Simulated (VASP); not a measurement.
# SbP (R3m) in VASP: single point with PBEsol

Aim: the single point of SbP with PBEsol.

Program: VASP 6.6.1. These are calculated values, not measurements. Logs are shortened: lines on timing, memory, paths and dates and some standing lists are left out, and cuts for length are marked.

### 1 The cell of the first run

It takes space group R3m (No. 160, trigonal). The conventional cell has a = 4.238 Å, b = 4.238 Å, c = 11.513 Å, α = 90.00°, β = 90.00°, γ = 120.00°. Sb (site symmetry 3m) has 6 P at 2.73 to 3.59 Å within 3.6 Å. Within 3.6 Å of P (site symmetry 3m) lie 6 Sb at 2.73 to 3.59 Å.

### 2 Single point, PBEsol (Bi replaced by P, lengths x 0.914, strained)

INCAR

```
SYSTEM = SbP
ALGO = Normal ; EDIFF = 1E-6
ENCUT = 520 ; GGA = PS
ISIF = 2 ; ISMEAR = 0
LASPH = .TRUE. ; LCHARG = .TRUE.
LELF = .TRUE. ; LREAL = .FALSE.
LVHAR = .TRUE. ; LWAVE = .FALSE.
NBANDS = 12 ; NELM = 60
PREC = Accurate ; SIGMA = 0.1
```

KPOINTS

```
k-points
0
G
  12 12 12
  0 0 0
```

POSCAR

```
SbP
1.0
    2.1188024516      1.2232911658      3.8377320566
   -2.1188024516      1.2232911658      3.8377320566
    0.0000000000     -2.4465823315      3.8377320566
Sb P
1 1
Direct
    0.7806093031      0.7806093031      0.7806093031
    0.2193893469      0.2193893469      0.2193893469
```

Potentials or basis: VASP PAW PBE potentials, release 64 (Sb, P).

On the command line:

```
$ cat potpaw_PBE.64/Sb/POTCAR potpaw_PBE.64/P/POTCAR > POTCAR
$ mpirun -np 1 vasp_std > vasp.out
```

OUTCAR:

```text
SYSTEM = SbP
   EDIFF = 1E-6
   ENCUT = 520
   GGA = PS
   ISIF = 2
   ISMEAR = 0
   LASPH = .TRUE.
   LREAL = .FALSE.
   NELM = 60
   PREC = Accurate

 ion  position               nearest neighbor table
   1  0.781  0.781  0.781-   2 2.73   2 2.73   2 2.73
   2  0.219  0.219  0.219-   1 2.73   1 2.73   1 2.73

  LATTYP: Found a trigonal (rhomboedric) cell.
 ALAT       =     4.5512583363
 COS(alpha) =     0.5665410702

  Lattice vectors:

 A1 = (   2.1188024516,   1.2232911658,   3.8377320566)
 A2 = (  -2.1188024516,   1.2232911658,   3.8377320566)
 A3 = (   0.0000000000,  -2.4465823315,   3.8377320566)

Analysis of symmetry for initial positions (statically):
=====================================================================
 Subroutine PRICEL returns:
 Original cell was already a primitive cell.

 Routine SETGRP: Setting up the symmetry group for a
 trigonal (rhombohedral) supercell.

 Subroutine GETGRP returns: Found  6 space group operations
 (whereof  6 operations were pure point group operations)
 out of a pool of 12 trial point group operations.

The static configuration has the point symmetry C_3v.

Analysis of symmetry for dynamics (positions and initial velocities):
=====================================================================
 Subroutine PRICEL returns:
 Original cell was already a primitive cell.

 Routine SETGRP: Setting up the symmetry group for a
 trigonal (rhombohedral) supercell.

 Subroutine GETGRP returns: Found  6 space group operations
 (whereof  6 operations were pure point group operations)
 out of a pool of 12 trial point group operations.

The dynamic configuration has the point symmetry C_3v.

 Subroutine INISYM returns: Found  6 space group operations
 (whereof  6 operations are pure point group operations),
 and found     1 'primitive' translations

----------------------------------------------------------------------------------------

                                     Primitive cell

  volume of cell :      59.6824

  direct lattice vectors                    reciprocal lattice vectors
     2.118802452  1.223291166  3.837732057     0.235982359  0.136244478  0.086856854
    -2.118802452  1.223291166  3.837732057    -0.235982359  0.136244478  0.086856854
     0.000000000 -2.446582332  3.837732057     0.000000000 -0.272488957  0.086856854

  length of vectors
     4.551258336  4.551258336  4.551258336     0.285997106  0.285997106  0.285997106

  position of ions in fractional coordinates (direct lattice)
     0.780609303  0.780609303  0.780609303
     0.219389347  0.219389347  0.219389347

  ion indices of the primitive-cell ions
   primitive index   ion index
                 1           1
[... 87 lines left out ...]
   EFERMI =   0.00;   METHOD = LEGACY
   ISMEAR =     0;   SIGMA  =   0.10  broadening in eV -4-tet -1-fermi 0-gaus
   EFERMI_NEDOS =   21; number of points for ismear=-14 and -15
   IALGO  =     38    algorithm
   IMIX   =      4    mixing-type and parameters
     AMIX     =   0.40;   BMIX     =  1.00
     AMIX_MAG =   1.60;   BMIX_MAG =  1.00
  volume/ion in A,a.u.               =      29.84       201.38
  Fermi-wavevector in a.u.,A,eV,Ry     =   0.902525  1.705526 11.082654  0.814552
  Thomas-Fermi vector in A             =   2.025740
   LORBIT       =      0    0 simple, 1 ext, 2 COOP (PROOUT), +10 PAW based schemes
   GGA     = PS    functional components
   LHFCALC =     F    Hartree Fock is set to
   AEXX    =    0.0000 exact exchange contribution
   IVDW    =     0    specifies the selected vdW correction
   LEPSILON=     F    determine dielectric tensor
   LRPA    =     F    only Hartree local field effects (RPA)
 non-spin polarized calculation
 Gauss-broadening in eV      SIGMA  =   0.10
  energy-cutoff  :      520.00
  volume of cell :       59.68
 maximum number of plane-waves:      1619
 NGX is ok and might be reduce to    36
   NGX = 17   NGY = 17   NGZ = 17

 number of electron      10.0000000 magnetization

 Free energy of the ion-electron system (eV)
  ---------------------------------------------------
  ext. energy  EPLUGINS =         0.00000000
  ---------------------------------------------------
  free energy    TOTEN  =        -9.73113140 eV

  energy without entropy =       -9.73015538  energy(sigma->0) =       -9.73064339

 E-fermi :   4.6119     XC(G=0):  -9.0162

 val. band max:        4.5344958381   @ k =  -0.4167   0.5000   0.4167
 cond. band min:       4.6601146260   @ k =   0.4167   0.0833   0.0833
 fundamental gap:      0.1256187879
 Fermi energy:         4.6118956849

 k-point     1 :       0.0000    0.0000    0.0000
  band No.  band energies     occupation
      1      -7.6855      2.00000
      2      -0.7426      2.00000
      3       2.7291      2.00000
      4       2.7291      2.00000
      5       3.3745      2.00000
      6       5.6388      0.00000
      7       7.0429      0.00000
      8       7.0429      0.00000
      9      10.8799      0.00000
     10      10.8799      0.00000
     11      11.7674      0.00000
     12      12.0069      0.00000
[... 331 lines left out ...]
 k-point    24 :      -0.4167    0.1667   -0.0000
  band No.  band energies     occupation
      1      -5.6016      2.00000
      2      -4.4574      2.00000
      3       0.9758      2.00000
      4       2.4764      2.00000
      5       3.4760      2.00000
      6       5.7623      0.00000
      7       6.4335      0.00000
      8       7.6856      0.00000
      9      11.0309      0.00000
     10      12.1708      0.00000
     11      12.7181      0.00000
     12      14.8484      0.00000

 [... further k-points ...]

------------------------ aborting loop because EDIFF is reached ----------------------------------------

  FORCE on cell =-STRESS in cart. coord.  units (eV):
  Direction    XX          YY          ZZ          XY          YZ          ZX
  --------------------------------------------------------------------------------------
  -------------------------------------------------------------------------------------
  Total       -3.6217271     -3.6217271     -1.8288726      0.0000000     -0.0000000      0.0000000
  in kB      -97.2254804    -97.2254804    -49.0961948      0.0000000     -0.0000000      0.0000000
  external PRESSURE =     -81.1823852 kB  Pullay stress =       0.0000000 kB

 VOLUME and BASIS-vectors are now :
 -----------------------------------------------------------------------------
  energy-cutoff  :      520.00
  volume of cell :       59.68
      direct lattice vectors                 reciprocal lattice vectors
     2.118802452  1.223291166  3.837732057     0.235982359  0.136244478  0.086856854
    -2.118802452  1.223291166  3.837732057    -0.235982359  0.136244478  0.086856854
     0.000000000 -2.446582332  3.837732057     0.000000000 -0.272488957  0.086856854

 POSITION                                       TOTAL-FORCE (eV/Angst)
 -----------------------------------------------------------------------------------
      0.00000      0.00000      8.98731         0.000000     -0.000000     -0.155324
      0.00000      0.00000      2.52587         0.000000      0.000000      0.155324
 -----------------------------------------------------------------------------------
    total drift:                               -0.000000      0.000000     -0.000574

  FREE ENERGIE OF THE ION-ELECTRON SYSTEM (eV)
  ---------------------------------------------------
  free  energy   TOTEN  =        -9.7311314043 eV

  energy  without entropy=       -9.7301553825  energy(sigma->0) =       -9.73064339
```

OSZICAR:

```text
N       E                     dE             d eps       ncg     rms          rms(c)
DAV:   1     0.307361351114E+02    0.30736E+02   -0.37654E+03  4536   0.662E+02
DAV:   2    -0.772120668798E+01   -0.38457E+02   -0.37090E+02  6080   0.105E+02
DAV:   3    -0.988208922909E+01   -0.21609E+01   -0.21494E+01  5700   0.272E+01
DAV:   4    -0.990278332717E+01   -0.20694E-01   -0.20690E-01  5476   0.322E+00
DAV:   5    -0.990305530663E+01   -0.27198E-03   -0.27197E-03  5780   0.387E-01    0.340E+00
DAV:   6    -0.973915367054E+01    0.16390E+00   -0.88657E-01  5160   0.286E+00    0.208E+00
DAV:   7    -0.973469484630E+01    0.44588E-02   -0.47732E-02  5752   0.117E+00    0.106E+00
DAV:   8    -0.973129589151E+01    0.33990E-02   -0.83693E-03  5212   0.437E-01    0.118E-01
DAV:   9    -0.973110119947E+01    0.19469E-03   -0.17755E-03  5512   0.170E-01    0.652E-02
DAV:  10    -0.973112870331E+01   -0.27504E-04   -0.16335E-04  5472   0.692E-02    0.148E-02
DAV:  11    -0.973113100228E+01   -0.22990E-05   -0.10718E-05  5620   0.185E-02    0.105E-02
DAV:  12    -0.973113140428E+01   -0.40200E-06   -0.12979E-06  4460   0.671E-03
   1 F= -.97311314E+01 E0= -.97306434E+01  d E =-.976022E-03
```

It took 2.4 min on 1 thread of Intel Xeon Platinum 8259CL at 2.50GHz (Skylake/Cascade Lake), shared host; peak memory 0.3 GiB.

What came out:

- Free energy: -9.7311 eV
- Pressure: -8.1 GPa
- Largest force: 0.155 eV/Å
- Band gap on the k mesh: zero (bands 5 and 6 overlap by 0.10 eV)

Forces on the atoms (eV/Å):
```
Sb   0.000  0.000 -0.155
P    0.000  0.000  0.155
```

Stress tensor (GPa, compression positive):
```
-9.72  0.00  0.00
 0.00 -9.72  0.00
 0.00  0.00 -4.91
```

Caveat: the cell differs from its parent crystal (Bi replaced by P, lengths x 0.914, strained); the cell stands under tension; semilocal functionals underestimate gaps, and a narrow one can read as zero; the PAW data sets were made with another functional, which shifts forces and pressure a little; spin-orbit coupling is left out, which moves the levels of the heavy elements.

The gap in the log of VASP goes by the Fermi energy; the results here count the filled bands.